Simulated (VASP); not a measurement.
# TaRu (Cmmm) in VASP: notebook

Runs on TaRu. Level: r2SCAN. Tasks: single point.

Everything below comes from runs of VASP 6.6.1. Logs are shortened: lines on timing, memory, paths and dates and some standing lists are left out, and cuts for length are marked.

### 1 The cell of the first run

The typed cell holds 2 atoms: a = 3.082 Å, b = 3.082 Å, c = 3.311 Å, α = 90.00°, β = 90.00°, γ = 90.01°.

### 2 Single point, r2SCAN

Input file POSCAR:

```
TaRu
1.0
    2.1793642715     -2.1798190924      0.0000000000
    2.1793642715      2.1798190924      0.0000000000
    0.0000000000      0.0000000000      3.3111394416
Ta Ru
1 1
Direct
    0.5000000000      0.5000000000      0.5000000000
    0.0000000000      0.0000000000      0.0000000000
```

Input file INCAR.step1:

```
SYSTEM = TaRu
PREC = Accurate
ENCUT = 520
ISMEAR = 0
SIGMA = 0.15
LREAL = .False.
LASPH = .True.
NELM = 80
NBANDS = 20
GGA = PE
ALGO = Normal
EDIFF = 1E-4
LWAVE = .True.
LCHARG = .False.
```

Input file INCAR.step2:

```
SYSTEM = TaRu
PREC = Accurate
ENCUT = 520
EDIFF = 1E-6
ISMEAR = 0
SIGMA = 0.15
LREAL = .False.
LASPH = .True.
NELM = 80
ALGO = Normal
ISIF = 2
LWAVE = .False.
LCHARG = .False.
METAGGA = R2SCAN
LMIXTAU = .True.
NBANDS = 20
ISTART = 1
```

Input file KPOINTS:

```
regular mesh
0
Gamma
  22 22 20
  0 0 0
```

Potentials or basis: VASP PAW PBE potentials, release 64 (Ta_pv, Ru_pv).

The run is started by

```console
$ cat potpaw_PBE.64/Ta_pv/POTCAR potpaw_PBE.64/Ru_pv/POTCAR > POTCAR
$ cp INCAR.step1 INCAR
$ mpirun -np 1 vasp_std > vasp.out
$ cp INCAR.step2 INCAR
$ mpirun -np 1 vasp_std > vasp.out
```

OUTCAR:

```text
SYSTEM = TaRu
   PREC = Accurate
   ENCUT = 520
   EDIFF = 1E-6
   ISMEAR = 0
   LREAL = .False.
   LASPH = .True.
   NELM = 80
   ISIF = 2
   METAGGA = R2SCAN
   ISTART = 1

 ion  position               nearest neighbor table
   1  0.500  0.500  0.500-   2 2.74   2 2.74   2 2.74   2 2.74   2 2.74   2 2.74   2 2.74   2 2.74

   2  0.000  0.000  0.000-   1 2.74   1 2.74   1 2.74   1 2.74   1 2.74   1 2.74   1 2.74   1 2.74

  LATTYP: Found a base centered orthorhombic cell.
 ALAT       =     4.3587285430
 B/A-ratio  =     1.0002086943
 C/A-ratio  =     0.7596571819

  Lattice vectors:

 A1 = (   2.1793642715,  -2.1798190924,   0.0000000000)
 A2 = (   2.1793642715,   2.1798190924,   0.0000000000)
 A3 = (   0.0000000000,   0.0000000000,   3.3111394416)

Analysis of symmetry for initial positions (statically):
=====================================================================
 Subroutine PRICEL returns:
 Original cell was already a primitive cell.

 Routine SETGRP: Setting up the symmetry group for a
 base centered orthorhombic supercell.

 Subroutine GETGRP returns: Found  8 space group operations
 (whereof  8 operations were pure point group operations)
 out of a pool of  8 trial point group operations.

The static configuration has the point symmetry D_2h.

Analysis of symmetry for dynamics (positions and initial velocities):
=====================================================================
 Subroutine PRICEL returns:
 Original cell was already a primitive cell.

 Routine SETGRP: Setting up the symmetry group for a
 base centered orthorhombic supercell.

 Subroutine GETGRP returns: Found  8 space group operations
 (whereof  8 operations were pure point group operations)
 out of a pool of  8 trial point group operations.

The dynamic configuration has the point symmetry D_2h.

 Subroutine INISYM returns: Found  8 space group operations
 (whereof  8 operations are pure point group operations),
 and found     1 'primitive' translations

----------------------------------------------------------------------------------------

                                     Primitive cell

  volume of cell :      31.4599

  direct lattice vectors                    reciprocal lattice vectors
     2.179364271 -2.179819092  0.000000000     0.229424703 -0.229376833  0.000000000
     2.179364271  2.179819092  0.000000000     0.229424703  0.229376833  0.000000000
     0.000000000  0.000000000  3.311139442     0.000000000  0.000000000  0.302010839

  length of vectors
     3.082408134  3.082408134  3.311139442     0.324421679  0.324421679  0.302010839

  position of ions in fractional coordinates (direct lattice)
     0.500000000  0.500000000  0.500000000
     0.000000000  0.000000000  0.000000000

  ion indices of the primitive-cell ions
   primitive index   ion index
                 1           1
                 2           2

----------------------------------------------------------------------------------------

 KPOINTS: regular mesh

Automatic generation of k-mesh.
 Grid dimensions read from file:
 generate k-points for:   22   22   20

 Generating k-lattice:

  Cartesian coordinates                     Fractional coordinates (reciprocal lattice)
     0.010428396 -0.010426220  0.000000000     0.045454545 -0.000000000  0.000000000
     0.010428396  0.010426220  0.000000000    -0.000000000  0.045454545  0.000000000
     0.000000000  0.000000000  0.015100542     0.000000000  0.000000000  0.050000000

  Length of vectors
     0.014746440  0.014746440  0.015100542

  Shift w.r.t. Gamma in fractional coordinates (k-lattice)
     0.000000000  0.000000000  0.000000000

 Subroutine IBZKPT returns following result:
 ===========================================

 Found   1463 irreducible k-points:

 Following reciprocal coordinates:
            Coordinates               Weight
  0.000000  0.000000  0.000000      1.000000
  0.045455 -0.000000  0.000000      4.000000
  0.090909 -0.000000  0.000000      4.000000
  0.136364  0.000000  0.000000      4.000000
  0.181818 -0.000000  0.000000      4.000000
  0.227273 -0.000000  0.000000      4.000000
[... 16 lines left out ...]
  0.500000  0.045455  0.000000      4.000000
 -0.454545  0.045455  0.000000      4.000000
 [... further k-points ...]
   k-points           NKPTS =   1463   k-points in BZ     NKDIM =   1463   number of bands    NBANDS=     20
   number of dos      NEDOS =    301   number of ions     NIONS =      2
   total plane-waves  NPLWV =  16128
   dimension x,y,z NGX =    24 NGY =   24 NGZ =   28
   dimension x,y,z NGXF=    48 NGYF=   48 NGZF=   56
   ions per type =               1   1
   NGX,Y,Z   is equivalent  to a cutoff of  12.94, 12.94, 14.06 a.u.
   NGXF,Y,Z  is equivalent  to a cutoff of  25.89, 25.89, 28.12 a.u.
 SYSTEM =  TaRu
   PREC   = accura    normal or accurate (medium, high low for compatibility)
   ISTART =      1    job   : 0-new  1-cont  2-samecut
   ICHARG =      0    charge: 1-file 2-atom 10-const
[... 80 lines left out ...]
      6     -26.6627      2.00000
[... 12 lines left out ...]
     19      18.0143      0.00000
     20      18.6350      0.00000

 k-point     3 :       0.0909   -0.0000    0.0000
  band No.  band energies     occupation
      1     -35.0547      2.00000
      2     -35.0409      2.00000
      3     -35.0392      2.00000
      4     -26.7627      2.00000
      5     -26.7005      2.00000
      6     -26.6621      2.00000
[... 12 lines left out ...]
     19      18.0129      0.00000
     20      18.1597      0.00000

 k-point     4 :       0.1364    0.0000    0.0000
  band No.  band energies     occupation
      1     -35.0688      2.00000
      2     -35.0386      2.00000
      3     -35.0364      2.00000
      4     -26.7627      2.00000
      5     -26.7444      2.00000
      6     -26.6611      2.00000
[... 12 lines left out ...]
     19      18.0152      0.00000
     20      18.7412      0.00000

 k-point     5 :       0.1818   -0.0000    0.0000
  band No.  band energies     occupation
      1     -35.0868      2.00000
      2     -35.0358      2.00000
      3     -35.0328      2.00000
      4     -26.8002      2.00000
      5     -26.7627      2.00000
      6     -26.6598      2.00000
[... 12 lines left out ...]
     19      18.0149      0.00000
     20      19.7246      0.00000

 k-point     6 :       0.2273   -0.0000    0.0000
  band No.  band energies     occupation
      1     -35.1073      2.00000
      2     -35.0325      2.00000
      3     -35.0286      2.00000
      4     -26.8633      2.00000
      5     -26.7627      2.00000
      6     -26.6583      2.00000
[... 12 lines left out ...]
     19      18.0148      0.00000
     20      19.7021      0.00000

 k-point     7 :       0.2727    0.0000    0.0000
  band No.  band energies     occupation
      1     -35.1285      2.00000
      2     -35.0291      2.00000
      3     -35.0244      2.00000
      4     -26.9285      2.00000
      5     -26.7627      2.00000
      6     -26.6567      2.00000
[... 12 lines left out ...]
     19      18.0147      0.00000
     20      19.7021      0.00000
[... 277 lines left out ...]
 k-point    20 :       0.3636    0.0455    0.0000
  band No.  band energies     occupation
      1     -35.1666      2.00000
      2     -35.0265      2.00000
      3     -35.0162      2.00000
      4     -27.0423      2.00000
      5     -26.7620      2.00000
      6     -26.6618      2.00000
[... 12 lines left out ...]
     19      18.0147      0.00000
     20      19.7018      0.00000

 k-point    21 :       0.4091    0.0455    0.0000
  band No.  band energies     occupation
      1     -35.1805      2.00000
      2     -35.0244      2.00000
      3     -35.0134      2.00000
      4     -27.0836      2.00000
      5     -26.7619      2.00000
      6     -26.6607      2.00000
[... 12 lines left out ...]
     19      18.0146      0.00000
     20      19.7017      0.00000

 k-point    22 :       0.4545    0.0455    0.0000
  band No.  band energies     occupation
      1     -35.1893      2.00000
      2     -35.0230      2.00000
      3     -35.0116      2.00000
      4     -27.1097      2.00000
      5     -26.7619      2.00000
      6     -26.6599      2.00000
[... 12 lines left out ...]
     19      18.0146      0.00000
     20      19.7016      0.00000

 k-point    23 :       0.5000    0.0455    0.0000
  band No.  band energies     occupation
      1     -35.1923      2.00000
      2     -35.0225      2.00000
      3     -35.0110      2.00000
      4     -27.1186      2.00000
      5     -26.7619      2.00000
      6     -26.6597      2.00000
[... 12 lines left out ...]
     19      18.0145      0.00000
     20      19.7016      0.00000

 k-point    24 :      -0.4545    0.0455    0.0000
  band No.  band energies     occupation
      1     -35.1893      2.00000
      2     -35.0230      2.00000
      3     -35.0116      2.00000
      4     -27.1097      2.00000
      5     -26.7619      2.00000
      6     -26.6599      2.00000
[... 12 lines left out ...]
     19      18.0146      0.00000
     20      19.7016      0.00000

 [... further k-points ...]

------------------------ aborting loop because EDIFF is reached ----------------------------------------

  FORCE on cell =-STRESS in cart. coord.  units (eV):
  Direction    XX          YY          ZZ          XY          YZ          ZX
  --------------------------------------------------------------------------------------
  -------------------------------------------------------------------------------------
  Total       -0.2527057     -0.2593516      0.9357228      0.0000000      0.0000000      0.0000000
  in kB      -12.8696836    -13.2081439     47.6540744      0.0000000      0.0000000      0.0000000
  external PRESSURE =       7.1920823 kB  Pullay stress =       0.0000000 kB

 VOLUME and BASIS-vectors are now :
 -----------------------------------------------------------------------------
  energy-cutoff  :      520.00
  volume of cell :       31.46
      direct lattice vectors                 reciprocal lattice vectors
     2.179364271 -2.179819092  0.000000000     0.229424703 -0.229376833  0.000000000
     2.179364271  2.179819092  0.000000000     0.229424703  0.229376833  0.000000000
     0.000000000  0.000000000  3.311139442     0.000000000  0.000000000  0.302010839

 POSITION                                       TOTAL-FORCE (eV/Angst)
 -----------------------------------------------------------------------------------
      2.17936      0.00000      1.65557        -0.000000     -0.000000      0.000000
      0.00000      0.00000      0.00000         0.000000      0.000000      0.000000
 -----------------------------------------------------------------------------------
    total drift:                                0.000000      0.000000     -0.000000

  FREE ENERGIE OF THE ION-ELECTRON SYSTEM (eV)
  ---------------------------------------------------
  free  energy   TOTEN  =       -74.6981613316 eV

  energy  without entropy=      -74.6766417036  energy(sigma->0) =      -74.68740152
```

Run time: 30 min. Hardware: 1 thread of Oxide Virtual Turin-like, shared host; peak memory 0.9 GiB.

Results:

```yaml
Free_energy: -74.6982 eV
Pressure: 0.7 GPa
Band_gap_on_the_k_mesh: zero (an odd number of electrons rules out a gap without spin polarisation)
```

Levels at points of the mesh, in eV from the Fermi level:
```tsv
k point	band 8	band 9	band 10	band 11	band 12	band 13	band 14	band 15	band 16	band 17
(0.00, 0.00, 0.00)	-6.29	-6.15	-2.66	-2.66	-2.05	0.65	1.67	4.37	4.41	4.41
(0.50, 0.00, 0.00)	-4.88	-3.95	-2.86	-2.46	-2.30	-1.53	-0.58	0.32	1.43	2.42
(0.50, 0.50, 0.00)	-6.31	-4.81	-4.81	0.05	0.87	0.89	0.89	2.62	4.65	4.65
(0.00, 0.00, 0.50)	-5.25	-4.18	-2.69	-2.29	-2.29	-1.29	0.23	0.50	0.50	2.93
(0.50, 0.00, 0.50)	-6.24	-4.04	-3.97	-0.70	0.29	0.35	0.38	1.31	4.36	4.46
(0.50, 0.50, 0.50)	-3.93	-3.93	-3.38	-2.96	-2.95	-0.36	0.10	4.19	5.04	7.90
```

Caveat: the stress differs along the axes, from -1 to 5 GPa; the PAW data sets were made with another functional, which shifts forces and pressure a little; spin-orbit coupling is left out, which moves the levels of the heavy elements.

### 3 Single point, r2SCAN

Input file POSCAR:

```
TaRu
1.0
    2.2695892334     -2.2700628838      0.0000000000
    2.2695892334      2.2700628838      0.0000000000
    0.0000000000      0.0000000000      3.0531110353
Ta Ru
1 1
Direct
    0.5000000000      0.5000000000      0.5000000000
    0.0000000000      0.0000000000      0.0000000000
```

Input file INCAR.step1:

```
ALGO = Normal
EDIFF = 1E-4
ENCUT = 520
GGA = PE
ISMEAR = 0
LASPH = T
LCHARG = F
LREAL = F
LWAVE = T
NBANDS = 20
NELM = 60
PREC = Accurate
SIGMA = 0.15
```

Input file INCAR.step2:

```
ALGO = Normal
EDIFF = 1E-6
ENCUT = 520
ISIF = 2
ISMEAR = 0
ISTART = 1
LASPH = T
LCHARG = F
LMIXTAU = T
LREAL = F
LWAVE = F
METAGGA = R2SCAN
NBANDS = 20
NELM = 60
PREC = Accurate
SIGMA = 0.15
```

Input file KPOINTS:

```
k-points
0
Gamma
  22 22 20
```

Potentials or basis: VASP PAW PBE potentials, release 64 (Ta_pv, Ru_pv).

The run is started by

```console
$ cat potpaw_PBE.64/Ta_pv/POTCAR potpaw_PBE.64/Ru_pv/POTCAR > POTCAR
$ cp INCAR.step1 INCAR
$ mpirun -np 1 vasp_std > vasp.out
$ cp INCAR.step2 INCAR
$ mpirun -np 1 vasp_std > vasp.out
```

Run time: 71 min. Hardware: 1 thread of Oxide Virtual Turin-like, shared host; peak memory 0.89 GiB.

Results (log left out):

| Property | Result |
| --- | --- |
| Free energy | -74.6583 eV |
| Pressure | 0.8 GPa |
| Band gap on the k mesh | zero (an odd number of electrons rules out a gap without spin polarisation) |

Stress tensor (GPa, compression positive):
```
0.99 0.00 0.00
0.00 0.96 0.00
0.00 0.00 0.38
```

Levels at points of the mesh, in eV from the Fermi level:
```
           k point  band 10  band 11  band 12  band 13  band 14  band 15
(0.00, 0.00, 0.00)    -2.88    -2.37    -2.36     0.73     1.52     4.32
(0.50, 0.00, 0.00)    -2.68    -2.61    -2.34    -1.45    -0.16     0.51
(0.50, 0.50, 0.00)    -3.96    -0.46    -0.24     0.16     0.17     1.15
(0.00, 0.00, 0.50)    -2.78    -2.78    -2.29    -1.68    -0.30    -0.30
(0.50, 0.00, 0.50)    -4.54    -0.34     0.56     0.60     0.60     2.00
(0.50, 0.50, 0.50)    -3.27    -3.26    -2.93    -0.34    -0.04     4.38
```

Caveat: the PAW data sets were made with another functional, which shifts forces and pressure a little; spin-orbit coupling is left out, which moves the levels of the heavy elements.

### 4 Single point, r2SCAN

Input file POSCAR:

```
TaRu
1.0
    2.2105022537     -2.2109635729      0.0000000000
    2.2105022537      2.2109635729      0.0000000000
    0.0000000000      0.0000000000      3.2185124992
Ta Ru
1 1
Direct
    0.5000000000      0.5000000000      0.5000000000
    0.0000000000      0.0000000000      0.0000000000
```

Input file INCAR.step1:

```
PREC = Accurate
ENCUT = 520
ISMEAR = 0
SIGMA = 0.15
LREAL = False
LASPH = True
NELM = 100
NBANDS = 20
GGA = PE
ALGO = Normal
EDIFF = 1E-4
LWAVE = True
LCHARG = False
```

Input file INCAR.step2:

```
PREC = Accurate
ENCUT = 520
EDIFF = 1E-6
ISMEAR = 0
SIGMA = 0.15
LREAL = False
LASPH = True
NELM = 100
ALGO = Normal
ISIF = 2
LWAVE = False
LCHARG = False
METAGGA = R2SCAN
LMIXTAU = True
NBANDS = 20
ISTART = 1
```

Input file KPOINTS:

```
Automatic mesh
0
Gamma
  22 22 20
```

The run is started by

```console
$ cat potpaw_PBE.64/Ta_pv/POTCAR potpaw_PBE.64/Ru_pv/POTCAR > POTCAR
$ cp INCAR.step1 INCAR
$ mpirun -np 1 vasp_std > vasp.out
$ cp INCAR.step2 INCAR
$ mpirun -np 1 vasp_std > vasp.out
```

It took 54 min on 1 thread of Oxide Virtual Turin-like, shared host; peak memory 0.89 GiB.

Results (log left out):

```
Free energy            : -74.6576 eV
Pressure               : 0.6 GPa
Band gap on the k mesh : zero (an odd number of electrons rules out a gap without spin polarisation)
```

Stress tensor (GPa, compression positive):
```
-1.58  0.00  0.00
 0.00 -1.62  0.00
 0.00  0.00  5.04
```

Levels at points of the mesh, in eV from the Fermi level:
| k point | band 10 | band 11 | band 12 | band 13 | band 14 | band 15 |
| --- | --- | --- | --- | --- | --- | --- |
| (0.00, 0.00, 0.00) | -2.70 | -2.70 | -2.45 | 0.87 | 1.31 | 4.25 |
| (0.50, 0.00, 0.00) | -2.80 | -2.65 | -2.50 | -1.64 | -0.32 | 0.07 |
| (0.50, 0.50, 0.00) | -4.65 | -0.24 | 0.40 | 0.52 | 0.53 | 2.03 |
| (0.00, 0.00, 0.50) | -2.67 | -2.56 | -2.56 | -1.55 | 0.13 | 0.13 |
| (0.50, 0.00, 0.50) | -4.30 | -0.47 | 0.10 | 0.27 | 0.33 | 1.51 |
| (0.50, 0.50, 0.50) | -3.32 | -3.16 | -3.15 | -0.34 | -0.17 | 4.39 |

Caveat: the stress differs along the axes, from -2 to 5 GPa; the PAW data sets were made with another functional, which shifts forces and pressure a little; spin-orbit coupling is left out, which moves the levels of the heavy elements.

### 5 Summary

```csv
cell,gap on the mesh (eV),pressure (GPa)
"a = 3.082, b = 3.082, c = 3.311 Å, 2 atoms",none,0.7
"a = 3.210, b = 3.210, c = 3.053 Å, 2 atoms",none,0.8
"a = 3.126, b = 3.126, c = 3.219 Å, 2 atoms",none,0.6
```

Alike in all rows: task single point; level r2SCAN; potentials or basis VASP PAW PBE potentials, release 64 (Ta_pv, Ru_pv); no spin polarisation; k mesh 22 × 22 × 20; cutoff (eV) 520; smearing gaussian 0.15 eV.

Caveats: the PAW data sets were made with another functional, which shifts forces and pressure a little; spin-orbit coupling is left out, which moves the levels of the heavy elements; the stress differs along the axes, from -1 to 5 GPa (at least some runs); the stress differs along the axes, from -2 to 5 GPa (at least some runs).

Absolute energies hang on the potentials; compare differences alone.
